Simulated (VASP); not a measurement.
# TiO2 (Pnma) in VASP: notebook, part 2 of 2

VASP 6.6.1. The steps go on from the part before.

## (4) Single point, LDA+U

Input file INCAR:

```
SYSTEM = TiO2
PREC     = Accurate       ! precision mode
ENCUT    = 520            ! plane-wave cutoff, eV
EDIFF    = 1E-6           ! SCF threshold, eV
ISMEAR   = 0              ! smearing method
SIGMA    = 0.01           ! smearing width, eV
LREAL    = .FALSE.        ! projectors in reciprocal space
LASPH    = .TRUE.         ! aspherical terms in the spheres
NELM     = 150            ! most SCF steps
ALGO     = Normal         ! electronic algorithm
ISIF     = 2              ! what is computed and relaxed
LWAVE    = .FALSE.        ! write WAVECAR
LCHARG   = .TRUE.         ! write CHGCAR
LMAXMIX  = 4              ! l up to which the mixer works
LDAU     = .TRUE.         ! DFT+U
LDAUTYPE = 2            
LDAUL    = 2 -1           ! shell
LDAUU    = 6 0            ! U, eV
LDAUJ    = 0 0          
LDAUPRINT= 1            
LELF     = .TRUE.         ! ELF
LVHAR    = .TRUE.       
NBANDS   = 60             ! bands
LUSENCCL = .FALSE.
```

Input file KPOINTS:

```
regular mesh
0
G
  2 4 2
  0 0 0
```

Input file POSCAR:

```
TiO2
1.0
    5.9868347700      0.0000000000      0.0000000000
    0.0000000000      3.7729930300      0.0000000000
    0.0000000000      0.0000000000      9.0731507100
Ti O
4 8
Direct
    0.4878731900      0.2500000000      0.8641472800
    0.5121268100      0.7500000000      0.1358527200
    0.9878731900      0.2500000000      0.6358527200
    0.0121268100      0.7500000000      0.3641472800
    0.4623183100      0.7500000000      0.9183178000
    0.7361008000      0.2500000000      0.7545325600
    0.2638992000      0.7500000000      0.2454674400
    0.5376816900      0.2500000000      0.0816822000
    0.9623183100      0.7500000000      0.5816822000
    0.2361008000      0.2500000000      0.7454674400
    0.7638992000      0.7500000000      0.2545325600
    0.0376816900      0.2500000000      0.4183178000
```

Potentials or basis: VASP PAW LDA potentials, release 64 (Ti_sv, O).

Run with:

```
$ cat potpaw_LDA.64/Ti_sv/POTCAR potpaw_LDA.64/O/POTCAR > POTCAR
$ mpirun -np 1 vasp_std > vasp.out
```

OUTCAR:

```text
SYSTEM = TiO2
   PREC = Accurate
   ENCUT = 520
   EDIFF = 1E-6
   ISMEAR = 0
   LREAL = .FALSE.
   LASPH = .TRUE.
   NELM = 150
   ISIF = 2

 ion  position               nearest neighbor table
   1  0.488  0.250  0.864-   6 1.79  10 1.85   5 1.96   5 1.96   8 2.00
   2  0.512  0.750  0.136-   7 1.79  11 1.85   8 1.96   8 1.96   5 2.00
   3  0.988  0.250  0.636-  10 1.79   6 1.85   9 1.96   9 1.96  12 2.00
   4  0.012  0.750  0.364-  11 1.79   7 1.85  12 1.96  12 1.96   9 2.00
   5  0.462  0.750  0.918-   1 1.96   1 1.96   2 2.00
   6  0.736  0.250  0.755-   1 1.79   3 1.85
   7  0.264  0.750  0.245-   2 1.79   4 1.85
   8  0.538  0.250  0.082-   2 1.96   2 1.96   1 2.00
   9  0.962  0.750  0.582-   3 1.96   3 1.96   4 2.00
  10  0.236  0.250  0.745-   3 1.79   1 1.85
  11  0.764  0.750  0.255-   4 1.79   2 1.85
  12  0.038  0.250  0.418-   4 1.96   4 1.96   3 2.00

  LATTYP: Found a simple orthorhombic cell.
 ALAT       =     3.7729930300
 B/A-ratio  =     1.5867600927
 C/A-ratio  =     2.4047621180

  Lattice vectors:

 A1 = (   0.0000000000,  -3.7729930300,   0.0000000000)
 A2 = (   5.9868347700,   0.0000000000,   0.0000000000)
 A3 = (   0.0000000000,   0.0000000000,   9.0731507100)

Analysis of symmetry for initial positions (statically):
=====================================================================
 Subroutine PRICEL returns:
 Original cell was already a primitive cell.

 Routine SETGRP: Setting up the symmetry group for a
 simple orthorhombic supercell.

 Subroutine GETGRP returns: Found  8 space group operations
 (whereof  2 operations were pure point group operations)
 out of a pool of  8 trial point group operations.

The static configuration has the point symmetry S_2 .
 The point group associated with its full space group is D_2h.

Analysis of symmetry for dynamics (positions and initial velocities):
=====================================================================
 Subroutine PRICEL returns:
 Original cell was already a primitive cell.

 Routine SETGRP: Setting up the symmetry group for a
 simple orthorhombic supercell.

 Subroutine GETGRP returns: Found  8 space group operations
 (whereof  2 operations were pure point group operations)
 out of a pool of  8 trial point group operations.

The dynamic configuration has the point symmetry S_2 .
 The point group associated with its full space group is D_2h.

 Subroutine INISYM returns: Found  8 space group operations
 (whereof  2 operations are pure point group operations),
 and found     1 'primitive' translations

[... 117 lines left out ...]
   EFERMI_NEDOS =   21; number of points for ismear=-14 and -15
   IALGO  =     38    algorithm
   IMIX   =      4    mixing-type and parameters
     AMIX     =   0.40;   BMIX     =  1.00
     AMIX_MAG =   1.60;   BMIX_MAG =  1.00
  volume/ion in A,a.u.               =      17.08       115.25
  Fermi-wavevector in a.u.,A,eV,Ry     =   1.271408  2.402612 21.993506  1.616477
  Thomas-Fermi vector in A             =   2.404342
   LORBIT       =      0    0 simple, 1 ext, 2 COOP (PROOUT), +10 PAW based schemes
 LDA+U is selected, type is set to LDAUTYPE =  2
   angular momentum for each species LDAUL =     2   -1
   U (eV)           for each species LDAUU =   6.0  0.0
   J (eV)           for each species LDAUJ =   0.0  0.0
   GGA     = CA    functional components
   LHFCALC =     F    Hartree Fock is set to
   AEXX    =    0.0000 exact exchange contribution
   IVDW    =     0    specifies the selected vdW correction
   LEPSILON=     F    determine dielectric tensor
   LRPA    =     F    only Hartree local field effects (RPA)
 non-spin polarized calculation
 Gauss-broadening in eV      SIGMA  =   0.01
  energy-cutoff  :      520.00
  volume of cell :      204.95
 maximum number of plane-waves:      5554
 NGX is ok and might be reduce to    48
   NGX = 23   NGY = 15   NGZ = 33

atom =   1  type =  1  l = 2

 onsite density matrix

spin component  1
[... 116 lines left out ...]
  o =  0.0884  v = -0.5788  0.8154  0.0000  0.0000  0.0000  0.0000  0.0000  0.0000  0.0000  0.0000      0.0000 -0.0000 -0.0000 -0.0000 -0.0000 -0.0000 -0.0000 -0.0000 -0.0000 -0.0000
  o =  0.0884  v = -0.0000 -0.0000 -0.0000 -0.0000 -0.0000 -0.5788  0.8154  0.0000  0.0000  0.0000      0.0000  0.0000  0.0000  0.0000  0.0000  0.0000 -0.0000  0.0000  0.0000  0.0000
  o =  0.1197  v =  0.0000  0.0000  0.0000  0.0000  0.0000 -0.8154 -0.5788 -0.0000 -0.0000 -0.0000      0.0000  0.0000  0.0000  0.0000  0.0000  0.0000  0.0000  0.0000  0.0000  0.0000
  o =  0.1197  v = -0.8154 -0.5788 -0.0000 -0.0000 -0.0000 -0.0000 -0.0000 -0.0000 -0.0000 -0.0000      0.0000  0.0000  0.0000  0.0000  0.0000  0.0000  0.0000  0.0000  0.0000  0.0000
  o =  0.1630  v =  0.0000  0.0000 -0.8763 -0.2477  0.4132  0.0000  0.0000  0.0000  0.0000  0.0000      0.0000  0.0000  0.0000  0.0000  0.0000  0.0000  0.0000  0.0000  0.0000  0.0000
  o =  0.1630  v =  0.0000  0.0000  0.0000  0.0000  0.0000  0.0000  0.0000 -0.8763 -0.2477  0.4132      0.0000  0.0000  0.0000  0.0000  0.0000  0.0000  0.0000  0.0000  0.0000  0.0000
  o =  0.2237  v =  0.0000  0.0000  0.2917 -0.9554  0.0461  0.0000  0.0000  0.0000  0.0000  0.0000      0.0000  0.0000  0.0000  0.0000  0.0000  0.0000  0.0000  0.0000  0.0000  0.0000
  o =  0.2237  v =  0.0000  0.0000  0.0000  0.0000  0.0000  0.0000  0.0000  0.2917 -0.9554  0.0461      0.0000  0.0000  0.0000  0.0000  0.0000  0.0000  0.0000  0.0000  0.0000  0.0000
  o =  0.2409  v =  0.0000 -0.0000  0.3833  0.1609  0.9095  0.0000  0.0000  0.0000  0.0000  0.0000      0.0000  0.0000  0.0000  0.0000  0.0000  0.0000  0.0000  0.0000  0.0000  0.0000
  o =  0.2409  v =  0.0000  0.0000  0.0000  0.0000  0.0000  0.0000 -0.0000  0.3833  0.1609  0.9095      0.0000  0.0000  0.0000  0.0000  0.0000  0.0000  0.0000  0.0000  0.0000  0.0000

 number of electron      95.9999974 magnetization

 Free energy of the ion-electron system (eV)
  ---------------------------------------------------
  ext. energy  EPLUGINS =         0.00000000
  ---------------------------------------------------
  free energy    TOTEN  =       -98.98171244 eV

  energy without entropy =      -98.98171244  energy(sigma->0) =      -98.98171244

 E-fermi :  -0.2365     XC(G=0):  -8.7933

 val. band max:       -0.3177842866   @ k =   0.0000   0.5000   0.5000
 cond. band min:       3.3886569111   @ k =   0.0000   0.0000   0.0000
 fundamental gap:      3.7064411977
 Fermi energy:        -0.2364544186

 k-point     1 :       0.0000    0.0000    0.0000
  band No.  band energies     occupation
      1     -56.9323      2.00000
      2     -56.9285      2.00000
      3     -56.9084      2.00000
      4     -56.9046      2.00000
      5     -33.6622      2.00000
      6     -33.6421      2.00000
[... 745 lines left out ...]
     59       5.1806      0.00000
     60       5.1808      0.00000

------------------------ aborting loop because EDIFF is reached ----------------------------------------

  FORCE on cell =-STRESS in cart. coord.  units (eV):
  Direction    XX          YY          ZZ          XY          YZ          ZX
  --------------------------------------------------------------------------------------
  -------------------------------------------------------------------------------------
  Total        3.6246094      0.2370594      1.2389577      0.0000000      0.0000000      0.0000000
  in kB       28.3354685      1.8532176      9.6855809      0.0000000      0.0000000      0.0000000
  external PRESSURE =      13.2914223 kB  Pullay stress =       0.0000000 kB

 VOLUME and BASIS-vectors are now :
 -----------------------------------------------------------------------------
  energy-cutoff  :      520.00
  volume of cell :      204.95
      direct lattice vectors                 reciprocal lattice vectors
     5.986834770  0.000000000  0.000000000     0.167033172  0.000000000  0.000000000
     0.000000000  3.772993030  0.000000000     0.000000000  0.265041571  0.000000000
     0.000000000  0.000000000  9.073150710     0.000000000  0.000000000  0.110215297

 POSITION                                       TOTAL-FORCE (eV/Angst)
 -----------------------------------------------------------------------------------
      2.92082      0.94325      7.84054        -0.337521      0.000000      0.523996
      3.06602      2.82974      1.23261         0.337521      0.000000     -0.523996
      5.91423      0.94325      5.76919        -0.337521      0.000000     -0.523996
      0.07260      2.82974      3.30396         0.337521     -0.000000      0.523996
      2.76782      2.82974      8.33204         0.023467     -0.000000     -0.016994
      4.40691      0.94325      6.84599         0.291306      0.000000     -0.157114
      1.57992      2.82974      2.22716        -0.291306     -0.000000      0.157114
      3.21901      0.94325      0.74111        -0.023467      0.000000      0.016994
      5.76124      2.82974      5.27769         0.023467      0.000000      0.016994
      1.41350      0.94325      6.76374         0.291306      0.000000      0.157114
      4.57334      2.82974      2.30941        -0.291306      0.000000     -0.157114
      0.22559      0.94325      3.79546        -0.023467     -0.000000     -0.016994
 -----------------------------------------------------------------------------------
    total drift:                                0.000000      0.000000      0.000000

  FREE ENERGIE OF THE ION-ELECTRON SYSTEM (eV)
  ---------------------------------------------------
  free  energy   TOTEN  =       -98.9817124367 eV

  energy  without entropy=      -98.9817124367  energy(sigma->0) =      -98.98171244
```

Run time: 99 s. Hardware: 1 × NVIDIA H100 80GB with 1 thread of Intel Xeon Platinum 8481C at 2.70GHz (Sapphire Rapids), shared host; peak memory 1.3 GiB.

Results:

```
Free energy            : -98.9817 eV
Pressure               : 1.3 GPa
Largest force          : 0.623 eV/Å
Band gap on the k mesh : 3.71 eV (least direct gap 3.80 eV)
```

Forces on the atoms (eV/Å):
```
Ti  -0.338  0.000  0.524
Ti   0.338  0.000 -0.524
Ti  -0.338  0.000 -0.524
Ti   0.338  0.000  0.524
O    0.023  0.000 -0.017
O    0.291  0.000 -0.157
O   -0.291  0.000  0.157
O   -0.023  0.000  0.017
O    0.023  0.000  0.017
O    0.291  0.000  0.157
O   -0.291  0.000 -0.157
O   -0.023  0.000 -0.017
```

Stress tensor (GPa, compression positive):
```
2.83 0.00 0.00
0.00 0.19 0.00
0.00 0.00 0.97
```

Eigenvalues of the final occupation matrices:
```tsv
site	spin	trace	eigenvalues
site 1 d	1	0.84	0.09 0.12 0.16 0.22 0.24
site 1 d	2	0.84	0.09 0.12 0.16 0.22 0.24
site 2 d	1	0.84	0.09 0.12 0.16 0.22 0.24
site 2 d	2	0.84	0.09 0.12 0.16 0.22 0.24
site 3 d	1	0.84	0.09 0.12 0.16 0.22 0.24
site 3 d	2	0.84	0.09 0.12 0.16 0.22 0.24
site 4 d	1	0.84	0.09 0.12 0.16 0.22 0.24
site 4 d	2	0.84	0.09 0.12 0.16 0.22 0.24
```

Caveat: the k points lie up to 0.52 Å⁻¹ apart. A k mesh can miss the band edges.

## (5) Summary

| level | U | gap on the mesh (eV) | pressure (GPa) | largest force (eV/Å) |
| --- | --- | --- | --- | --- |
| LDA | - | 2.87 | -6.7 | 0.24 |
| LDA+U | Ti d U = 1.0 eV | 2.99 | -5.4 | 0.20 |
| LDA+U | Ti d U = 6.0 eV | 3.71 | 1.3 | 0.62 |

Alike in all rows: task single point; potentials or basis VASP PAW LDA potentials, release 64 (Ti_sv, O); no spin polarisation; cell as given; k mesh 2 × 4 × 2; cutoff (eV) 520; smearing gaussian 0.01 eV.

Caveats: all runs use coarse meshes.

Total energies depend on the potentials used, so only differences within one code and one set of settings carry meaning.
